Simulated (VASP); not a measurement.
# Gap, carriers and strain in TlBr, part 5 of 7

Aim: the gap of TlBr, the masses at its band edges and their response to strain. The start is a cell from a database of measured crystal structures.

VASP 6.6.1, plane waves and PAW; the level of theory is named at each step.

So far, least gap on mesh and path (eV): step 3 (bands on a dense mesh, PBE) 1.86; step 5 (bands with spin-orbit coupling, PBE, spin-orbit coupling) 1.35; step 8 (bands on the mesh of the strain series, PBE) 1.86; step 10 (bands of the strained cell, strain hydrostatic -0.5 %, PBE) 1.82.

## (11) Strained cell, atoms relaxed, strain hydrostatic 0.5 %

Level of this step: PBE; plane waves and PAW (Tl_d, Br) (VASP).

File INCAR:

```
SYSTEM = TlBr
PREC = Accurate
ENCUT = 400
EDIFF = 1E-06
NELM = 100
ISMEAR = 0
SIGMA = 0.02
LREAL = .FALSE.
ALGO = Normal
GGA = PE
NBANDS = 16
LORBIT = 11
LWAVE = .FALSE.
LCHARG = .FALSE.
KPAR = 4
IBRION = 2
NSW = 30
ISIF = 2
EDIFFG = -0.003
```

File POSCAR:

```
TlBr
1.0
    3.9999000000      0.0000000000      0.0000000000
    0.0000000000      3.9999000000      0.0000000000
    0.0000000000      0.0000000000      3.9999000000
Tl Br
1 1
Direct
    0.0000000000      0.0000000000      0.0000000000
    0.5000000000      0.5000000000      0.5000000000
```

File KPOINTS:

```
Automatic mesh
0
Gamma
8 8 8
0 0 0
```

Potentials, in the order of the species: Tl_d and Br (PBE family, release 64).

On the command line:

```sh
mpirun -np 4 vasp_std
```

The program printed:

```text
[... set-up lines as in an earlier step ...]
 entering main loop
       N       E                     dE             d eps       ncg     rms          rms(c)
DAV:   1     0.835030532548E+02    0.83503E+02   -0.86561E+03  1160   0.873E+02
DAV:   2    -0.289534147637E+01   -0.86398E+02   -0.83878E+02  1416   0.205E+02
DAV:   3    -0.580071689410E+01   -0.29054E+01   -0.29024E+01  1304   0.339E+01
DAV:   4    -0.581501388922E+01   -0.14297E-01   -0.14297E-01  1472   0.293E+00
[...]
DAV:  10    -0.553876943192E+01   -0.13674E-03   -0.30702E-04  1256   0.919E-02    0.233E-02
DAV:  11    -0.553876826695E+01    0.11650E-05   -0.30198E-05  1288   0.372E-02    0.601E-03
DAV:  12    -0.553876874830E+01   -0.48135E-06   -0.28520E-06  1328   0.864E-03
   1 F= -.55387687E+01 E0= -.55387687E+01  d E =-.553877E+01
[...]
reached required accuracy - stopping structural energy minimisation
```

Elapsed: 11 s, on 4 MPI ranks of AMD EPYC 7R43, shared host; peak memory 0.55 GiB.

From OUTCAR (step 11):

```text
  Total        0.3104278      0.3104278      0.3104278      0.0000000     -0.0000000      0.0000000
  in kB        7.7718380      7.7718380      7.7718380      0.0000000     -0.0000000      0.0000000
  external PRESSURE =       7.7718380 kB  Pullay stress =       0.0000000 kB

 POSITION                                       TOTAL-FORCE (eV/Angst)
 -----------------------------------------------------------------------------------
      0.00000      0.00000      0.00000         0.000000      0.000000      0.000000
      1.99995      1.99995      1.99995         0.000000      0.000000      0.000000
 -----------------------------------------------------------------------------------
    total drift:                                0.000000      0.000000      0.000000

  FREE ENERGIE OF THE ION-ELECTRON SYSTEM (eV)
  ---------------------------------------------------
  free  energy   TOTEN  =        -5.5387687483 eV

  energy  without entropy=       -5.5387687483  energy(sigma->0) =       -5.53876875

[... 2 parts as in an earlier step ...]

[... 2 further parts left out ...]
[key lines of the parts left out:]
E-fermi :   2.3561
```

The forces vanish from the start, and no atom moves.

## (12) Bands of the strained cell, strain hydrostatic 0.5 %

Changes to INCAR since step 11:

```diff
@@ -10,3 +10,3 @@
 GGA = PE
-NBANDS = 16
+NBANDS = 22
 LORBIT = 11
@@ -15,5 +15,2 @@
 KPAR = 4
-IBRION = 2
-NSW = 30
 ISIF = 2
-EDIFFG = -0.003
```

POSCAR is that of step 11.

KPOINTS is that of step 11.

File KPOINTS_OPT:

```
Line mode
16
Line-mode
Reciprocal
  0.00000000   0.00000000   0.00000000 GAMMA
  0.00000000   0.50000000   0.00000000 X

  0.00000000   0.50000000   0.00000000 X
  0.50000000   0.50000000   0.00000000 M

  0.50000000   0.50000000   0.00000000 M
  0.00000000   0.00000000   0.00000000 GAMMA

  0.00000000   0.00000000   0.00000000 GAMMA
  0.50000000   0.50000000   0.50000000 R

  0.50000000   0.50000000   0.50000000 R
  0.00000000   0.50000000   0.00000000 X

  0.50000000   0.50000000   0.00000000 M
  0.50000000   0.50000000   0.50000000 R
```

On the command line:

```sh
mpirun -np 4 vasp_std
```

The program printed:

```text
[... set-up lines as in an earlier step ...]
 entering main loop
       N       E                     dE             d eps       ncg     rms          rms(c)
DAV:   1     0.875115913490E+02    0.87512E+02   -0.81558E+03  1580   0.636E+02
DAV:   2    -0.243186696476E+01   -0.89943E+02   -0.86736E+02  1888   0.175E+02
DAV:   3    -0.579342866219E+01   -0.33616E+01   -0.33453E+01  1884   0.284E+01
DAV:   4    -0.581488886233E+01   -0.21460E-01   -0.21458E-01  1730   0.272E+00
[...]
DAV:  10    -0.553876493990E+01   -0.12419E-03   -0.26962E-04  1774   0.631E-02    0.217E-02
DAV:  11    -0.553876837928E+01   -0.34394E-05   -0.14823E-05  1828   0.208E-02    0.677E-03
DAV:  12    -0.553876879366E+01   -0.41438E-06   -0.12775E-06  1718   0.449E-03
   1 F= -.55387688E+01 E0= -.55387688E+01  d E =-.493731E-39
 Start KPOINTS_OPT (optional k-point list driver)
k-point batch [1-35\96]
       N       E                     dE             ncg
DAV:   1    -0.249686454175E+03   -0.13373E+05     1612
DAV:   2    -0.334250866190E+04   -0.30928E+04     1862
DAV:   3    -0.345434699689E+04   -0.11184E+03     1904
DAV:   4    -0.345502397093E+04   -0.67697E+00     1736
DAV:   5    -0.345503229536E+04   -0.83244E-02     1982
DAV:   6    -0.345503246624E+04   -0.17088E-03     1800
DAV:   7    -0.345503247048E+04   -0.42376E-05     1840
DAV:   8    -0.345503247065E+04   -0.16596E-06     1230
[...]
k-point batch [71-96\96]
       N       E                     dE             ncg
DAV:   1     0.577027218951E+04   -0.15062E+05     1160
DAV:   2     0.340801808700E+04   -0.23623E+04     1388
DAV:   3     0.333026744197E+04   -0.77751E+02     1428
DAV:   4     0.332982612475E+04   -0.44132E+00     1304
DAV:   5     0.332982041385E+04   -0.57109E-02     1368
DAV:   6     0.332982029190E+04   -0.12195E-03     1302
DAV:   7     0.332982028893E+04   -0.29627E-05     1280
DAV:   8     0.332982028878E+04   -0.15157E-06      950
```

It took 34 s on 4 MPI ranks; peak memory 0.61 GiB.

Parts of OUTCAR (step 12):

```text
  Total        0.3110886      0.3110886      0.3110886     -0.0000000     -0.0000000     -0.0000000
  in kB        7.7883830      7.7883830      7.7883830     -0.0000000     -0.0000000     -0.0000000
  external PRESSURE =       7.7883830 kB  Pullay stress =       0.0000000 kB

 POSITION                                       TOTAL-FORCE (eV/Angst)
 -----------------------------------------------------------------------------------
      0.00000      0.00000      0.00000         0.000000      0.000000      0.000000
      1.99995      1.99995      1.99995         0.000000      0.000000      0.000000
 -----------------------------------------------------------------------------------
    total drift:                               -0.000000      0.000000      0.000000

  FREE ENERGIE OF THE ION-ELECTRON SYSTEM (eV)
  ---------------------------------------------------
  free  energy   TOTEN  =        -5.5387687937 eV

  energy  without entropy=       -5.5387687937  energy(sigma->0) =       -5.53876879

[... 2 parts as in an earlier step ...]

[... 1 further part left out ...]
[key lines of the parts left out:]
E-fermi :   2.4011
```

The run ends at a pressure of 0.78 GPa.

## (13) Strained cell, atoms relaxed, strain along x -0.5 %

Changes to INCAR since step 12:

```diff
@@ -10,3 +10,3 @@
 GGA = PE
-NBANDS = 22
+NBANDS = 16
 LORBIT = 11
@@ -15,2 +15,5 @@
 KPAR = 4
+IBRION = 2
+NSW = 30
 ISIF = 2
+EDIFFG = -0.003
```

File POSCAR:

```
TlBr
1.0
    3.9601000000      0.0000000000      0.0000000000
    0.0000000000      3.9800000000      0.0000000000
    0.0000000000      0.0000000000      3.9800000000
Tl Br
1 1
Direct
    0.0000000000      0.0000000000      0.0000000000
    0.5000000000      0.5000000000      0.5000000000
```

KPOINTS is that of step 12.

On the command line:

```sh
mpirun -np 4 vasp_std
```

The program printed:

```text
[... set-up lines as in an earlier step ...]
 entering main loop
       N       E                     dE             d eps       ncg     rms          rms(c)
DAV:   1     0.836080229319E+02    0.83608E+02   -0.84762E+03  2496   0.876E+02
DAV:   2    -0.299931164535E+01   -0.86607E+02   -0.83805E+02  3112   0.203E+02
DAV:   3    -0.577898703550E+01   -0.27797E+01   -0.27766E+01  2688   0.336E+01
DAV:   4    -0.579304049750E+01   -0.14053E-01   -0.14053E-01  3256   0.291E+00
[...]
DAV:  10    -0.552991694355E+01   -0.12429E-03   -0.27427E-04  2696   0.883E-02    0.205E-02
DAV:  11    -0.552991685486E+01    0.88691E-07   -0.28429E-05  2864   0.368E-02    0.635E-03
DAV:  12    -0.552991720775E+01   -0.35289E-06   -0.30344E-06  2808   0.877E-03
   1 F= -.55299172E+01 E0= -.55299172E+01  d E =-.552992E+01
[...]
reached required accuracy - stopping structural energy minimisation
```

Elapsed: 22 s, on 4 MPI ranks; peak memory 0.64 GiB.

OUTCAR, selected parts (step 13):

```text
  Total        0.5337803      0.4842288      0.4842288      0.0000000      0.0000000      0.0000000
  in kB       13.6332943     12.3676984     12.3676984      0.0000000      0.0000000      0.0000000
  external PRESSURE =      12.7895637 kB  Pullay stress =       0.0000000 kB

 POSITION                                       TOTAL-FORCE (eV/Angst)
 -----------------------------------------------------------------------------------
      0.00000      0.00000      0.00000         0.000000      0.000000      0.000000
      1.98005      1.99000      1.99000         0.000000      0.000000      0.000000
 -----------------------------------------------------------------------------------
    total drift:                                0.000000      0.000000      0.000000

  FREE ENERGIE OF THE ION-ELECTRON SYSTEM (eV)
  ---------------------------------------------------
  free  energy   TOTEN  =        -5.5299172077 eV

  energy  without entropy=       -5.5299172077  energy(sigma->0) =       -5.52991721

[... 1 part as in an earlier step ...]

[... 3 further parts left out ...]
[key lines of the parts left out:]
E-fermi :   2.6041
```

The run keeps the 16 symmetry operations of its start, so it cannot find a distortion of lower symmetry.

The forces vanish from the start, and no atom moves.

## (14) Bands of the strained cell, strain along x -0.5 %

Changes to INCAR since step 13:

```diff
@@ -10,3 +10,3 @@
 GGA = PE
-NBANDS = 16
+NBANDS = 22
 LORBIT = 11
@@ -15,5 +15,2 @@
 KPAR = 4
-IBRION = 2
-NSW = 30
 ISIF = 2
-EDIFFG = -0.003
```

POSCAR is that of step 13.

KPOINTS is that of step 13.

File KPOINTS_OPT:

```
Line mode
16
Line-mode
Reciprocal
  0.00000000   0.00000000   0.00000000 GAMMA
  0.00000000   0.00000000   0.50000000 X

  0.00000000   0.00000000   0.50000000 X
  0.00000000   0.50000000   0.50000000 M

  0.00000000   0.50000000   0.50000000 M
  0.00000000   0.00000000   0.00000000 GAMMA

  0.00000000   0.00000000   0.00000000 GAMMA
  0.50000000   0.00000000   0.00000000 Z

  0.50000000   0.00000000   0.00000000 Z
  0.50000000   0.00000000   0.50000000 R

  0.50000000   0.00000000   0.50000000 R
  0.50000000   0.50000000   0.50000000 A

  0.50000000   0.50000000   0.50000000 A
  0.50000000   0.00000000   0.00000000 Z

  0.00000000   0.00000000   0.50000000 X
  0.50000000   0.00000000   0.50000000 R

  0.00000000   0.50000000   0.50000000 M
  0.50000000   0.50000000   0.50000000 A
```

On the command line:

```sh
mpirun -np 4 vasp_std
```

The program printed:

```text
[... set-up lines as in an earlier step ...]
 entering main loop
       N       E                     dE             d eps       ncg     rms          rms(c)
DAV:   1     0.870932793120E+02    0.87093E+02   -0.81226E+03  3452   0.635E+02
DAV:   2    -0.256371415542E+01   -0.89657E+02   -0.86130E+02  3942   0.174E+02
DAV:   3    -0.577465901933E+01   -0.32109E+01   -0.31974E+01  4072   0.280E+01
DAV:   4    -0.579296944385E+01   -0.18310E-01   -0.18309E-01  3634   0.258E+00
[...]
DAV:  10    -0.552991266402E+01   -0.11260E-03   -0.23827E-04  3798   0.601E-02    0.183E-02
DAV:  11    -0.552991696272E+01   -0.42987E-05   -0.14512E-05  3966   0.209E-02    0.614E-03
DAV:  12    -0.552991724218E+01   -0.27946E-06   -0.17103E-06  3670   0.506E-03
   1 F= -.55299172E+01 E0= -.55299172E+01  d E =-.463766E-37
 Start KPOINTS_OPT (optional k-point list driver)
k-point batch [1-75\144]
       N       E                     dE             ncg
DAV:   1    -0.148294211164E+03   -0.24706E+05     3468
DAV:   2    -0.691197726831E+04   -0.67637E+04     3978
DAV:   3    -0.715327819533E+04   -0.24130E+03     4056
DAV:   4    -0.715464254584E+04   -0.13644E+01     3752
DAV:   5    -0.715465942531E+04   -0.16879E-01     4092
DAV:   6    -0.715465977772E+04   -0.35241E-03     3888
DAV:   7    -0.715465978644E+04   -0.87207E-05     3982
DAV:   8    -0.715465978677E+04   -0.33707E-06     2700
k-point batch [76-144\144]
       N       E                     dE             ncg
DAV:   1     0.243087556945E+04   -0.40787E+05     3172
DAV:   2    -0.371029179855E+04   -0.61412E+04     3778
DAV:   3    -0.391104163661E+04   -0.20075E+03     3758
DAV:   4    -0.391221131092E+04   -0.11697E+01     3510
DAV:   5    -0.391222634936E+04   -0.15038E-01     3726
DAV:   6    -0.391222666895E+04   -0.31959E-03     3552
DAV:   7    -0.391222667663E+04   -0.76827E-05     3412
DAV:   8    -0.391222667704E+04   -0.40554E-06     2562
```

Wall time 54 s (4 MPI ranks); peak memory 0.82 GiB.

Parts of OUTCAR (step 14):

```text
  Total        0.5343588      0.4848211      0.4848211     -0.0000000      0.0000000      0.0000000
  in kB       13.6480706     12.3828279     12.3828279     -0.0000000      0.0000000      0.0000000
  external PRESSURE =      12.8045754 kB  Pullay stress =       0.0000000 kB

 POSITION                                       TOTAL-FORCE (eV/Angst)
 -----------------------------------------------------------------------------------
      0.00000      0.00000      0.00000         0.000000      0.000000      0.000000
      1.98005      1.99000      1.99000         0.000000      0.000000      0.000000
 -----------------------------------------------------------------------------------
    total drift:                               -0.000000      0.000000      0.000000

  FREE ENERGIE OF THE ION-ELECTRON SYSTEM (eV)
  ---------------------------------------------------
  free  energy   TOTEN  =        -5.5299172422 eV

  energy  without entropy=       -5.5299172422  energy(sigma->0) =       -5.52991724

[... 1 part as in an earlier step ...]

[... 2 further parts left out ...]
[key lines of the parts left out:]
E-fermi :   2.6157
```

Within 0.02 Å the cell has space group Pm-3m; at a tight tolerance a small distortion makes it P4/mmm.

The electronic bands at the labelled points (eV, zero at the valence-band top; v1 is the highest filled band, c1 the lowest empty one):

```csv
point,v4,v3,v2,v1,c1,c2,c3,c4
Γ,-4.67,-1.34,-1.34,-1.30,6.98,7.02,7.23,7.23
0.47 of the way,-5.09,-1.13,-1.09,-0.99,4.30,6.54,6.61,7.33
X,-5.58,-0.84,-0.81,0.00,1.85,5.73,5.81,7.99
0.47 of the way,-5.11,-2.03,-1.01,-0.77,3.27,5.15,6.36,8.64
M,-3.78,-2.97,-2.97,-0.72,4.89,4.89,7.43,7.71
0.53 of the way,-5.03,-2.14,-0.95,-0.36,3.73,5.52,6.55,8.49
Γ,-4.67,-1.34,-1.34,-1.30,6.98,7.02,7.23,7.23
0.53 of the way,-5.17,-1.07,-1.07,-0.88,3.86,6.40,6.40,7.40
Z,-5.55,-0.83,-0.83,-0.01,1.82,5.75,5.75,7.98
0.47 of the way,-5.09,-2.03,-1.01,-0.79,3.23,5.16,6.30,8.63
R,-3.75,-2.97,-2.96,-0.75,4.84,4.88,7.38,7.68
0.47 of the way,-3.40,-2.59,-2.58,-1.35,3.52,3.55,4.35,9.46
A,-2.76,-1.96,-1.94,-1.94,2.10,2.13,2.13,12.82
0.53 of the way,-4.62,-2.05,-1.40,-1.31,3.60,3.64,6.09,9.76
Z,-5.55,-0.83,-0.83,-0.01,1.82,5.75,5.75,7.98
jump to X,-5.58,-0.84,-0.81,0.00,1.85,5.73,5.81,7.99
0.53 of the way,-4.96,-2.23,-1.26,-0.79,3.54,5.06,6.44,8.66
R,-3.75,-2.97,-2.96,-0.75,4.84,4.88,7.38,7.68
jump to M,-3.78,-2.97,-2.97,-0.72,4.89,4.89,7.43,7.71
0.47 of the way,-3.42,-2.58,-2.58,-1.34,3.56,3.56,4.36,9.52
A,-2.76,-1.96,-1.94,-1.94,2.10,2.13,2.13,12.82
```

Of the projections kept (Tl, Br), the largest for each band there; the rest of the weight can lie on other orbitals:

```csv
point,v4,v3,v2,v1,c1,c2,c3,c4
Γ,Tl 0.88,Br 0.96,Br 0.96,Br 0.96,Br 0.55,Br 0.55,Tl 0.78,Tl 0.78
X,Tl 0.78,Br 0.98,Br 0.98,Br 0.63,Tl 0.78,Tl 0.90,Tl 0.90,Br 1.00
M,Tl 0.99,Br 0.89,Br 0.89,Br 1.00,Tl 0.55,Tl 0.55,Tl 1.00,Br 0.66
Γ,Tl 0.88,Br 0.96,Br 0.96,Br 0.96,Br 0.55,Br 0.55,Tl 0.78,Tl 0.78
Z,Tl 0.77,Br 0.98,Br 0.98,Br 0.63,Tl 0.78,Tl 0.90,Tl 0.90,Br 1.00
R,Tl 0.99,Br 0.89,Br 0.89,Br 1.00,Tl 0.55,Tl 0.56,Tl 1.00,Br 0.65
```

The electronic bands as a text plot (rows in eV, shown from -5.6 to 7.3 only):

```
    7.0 |++       +  ++   +++++       + +                ++
    6.5 |  ++    +     +++ +   +     +            ++    +   +
    5.9 |    ++++        ++  +  +++++    +          ++++
    5.4 | +    +++     ++ +   +    ++            +  +  +
    4.9 |         +++++  +           ++++       +  +    ++++ +
    4.3 |  +      +  +                +  ++              +  +
    3.8 |             +++      +     +    +    + ++     +    ++
    3.3 |   +    +                        ++    +++           +
    2.7 |       +               +   +      ++ ++   +   +       +
    2.2 |    + +                 + +        +++     + +         +
    1.7 |     +                   +                  +
    1.1 |
    0.6 |
    0.0 |     **                 **                 ***
   -0.5 |   **  * **** ***      *  *   *           *   *  **
   -1.0 | ********    ****** ********** **        ********  **
   -1.6 |*      *     *  *****     ***    **   *** *   * *    **
   -2.1 |        **     *             *    ********     *      **
   -2.6 |         ** ***             *** ** **           ** *** *
   -3.2 |          ***                 ** **  **          **  **
   -3.7 |           *                  ***                 ***
   -4.2 |          * *                *         **        *
   -4.8 |**       *   *********      *            *     **
   -5.3 |  *******             ******              *****
         Γ    X     M       Γ     Z    R     A      Z|X   R|M   A
```

## (15) Strained cell, atoms relaxed, strain along x 0.5 %

Changes to INCAR since step 14:

```diff
@@ -10,3 +10,3 @@
 GGA = PE
-NBANDS = 22
+NBANDS = 16
 LORBIT = 11
@@ -15,2 +15,5 @@
 KPAR = 4
+IBRION = 2
+NSW = 30
 ISIF = 2
+EDIFFG = -0.003
```

Changes to POSCAR since step 14:

```diff
@@ -2,3 +2,3 @@
 1.0
-    3.9601000000      0.0000000000      0.0000000000
+    3.9999000000      0.0000000000      0.0000000000
     0.0000000000      3.9800000000      0.0000000000
```

KPOINTS is that of step 14.

On the command line:

```sh
mpirun -np 4 vasp_std
```

The program printed:

```text
[... set-up lines as in an earlier step ...]
 entering main loop
       N       E                     dE             d eps       ncg     rms          rms(c)
DAV:   1     0.817207582879E+02    0.81721E+02   -0.84459E+03  2520   0.869E+02
DAV:   2    -0.301570053176E+01   -0.84736E+02   -0.82202E+02  3040   0.202E+02
DAV:   3    -0.579100484765E+01   -0.27753E+01   -0.27714E+01  2824   0.334E+01
DAV:   4    -0.580441632460E+01   -0.13411E-01   -0.13411E-01  3104   0.283E+00
[...]
DAV:  10    -0.553478013142E+01   -0.13047E-03   -0.28986E-04  2680   0.901E-02    0.218E-02
DAV:  11    -0.553477952265E+01    0.60878E-06   -0.29205E-05  2944   0.369E-02    0.618E-03
DAV:  12    -0.553477994274E+01   -0.42009E-06   -0.29744E-06  2768   0.873E-03
   1 F= -.55347799E+01 E0= -.55347799E+01  d E =-.553478E+01
[...]
reached required accuracy - stopping structural energy minimisation
```

Wall time 22 s (4 MPI ranks); peak memory 0.65 GiB; 82 s of CPU time.

From OUTCAR (step 15):

```text
  Total        0.3714656      0.4202559      0.4202559      0.0000000      0.0000000      0.0000000
  in kB        9.3932070     10.6269620     10.6269620      0.0000000      0.0000000      0.0000000
  external PRESSURE =      10.2157103 kB  Pullay stress =       0.0000000 kB

 POSITION                                       TOTAL-FORCE (eV/Angst)
 -----------------------------------------------------------------------------------
      0.00000      0.00000      0.00000         0.000000      0.000000      0.000000
      1.99995      1.99000      1.99000         0.000000      0.000000      0.000000
 -----------------------------------------------------------------------------------
    total drift:                                0.000000      0.000000      0.000000

  FREE ENERGIE OF THE ION-ELECTRON SYSTEM (eV)
  ---------------------------------------------------
  free  energy   TOTEN  =        -5.5347799427 eV

  energy  without entropy=       -5.5347799427  energy(sigma->0) =       -5.53477994

[... 2 parts as in an earlier step ...]

[... 2 further parts left out ...]
[key lines of the parts left out:]
E-fermi :   2.4793
```

The forces vanish from the start, and no atom moves.

(Continued in part 6 of 7.)

[Lines on the potential files, build, host, timing and source positions are cut from VASP's logs without a mark.]

[Logs are printed without paths, hosts, clocks, repeated set-up lines and the standing remarks that a program may print on its own settings, such as how far it seeks lower states.]

[Hosts, paths, dates, database ids (printed as entryN), source tags and the programs' standing remarks are cut or masked in the printed files.]

[In band tables of VASP the shares of atoms and orbitals are scaled to a sum of 1 inside the atoms' spheres.]
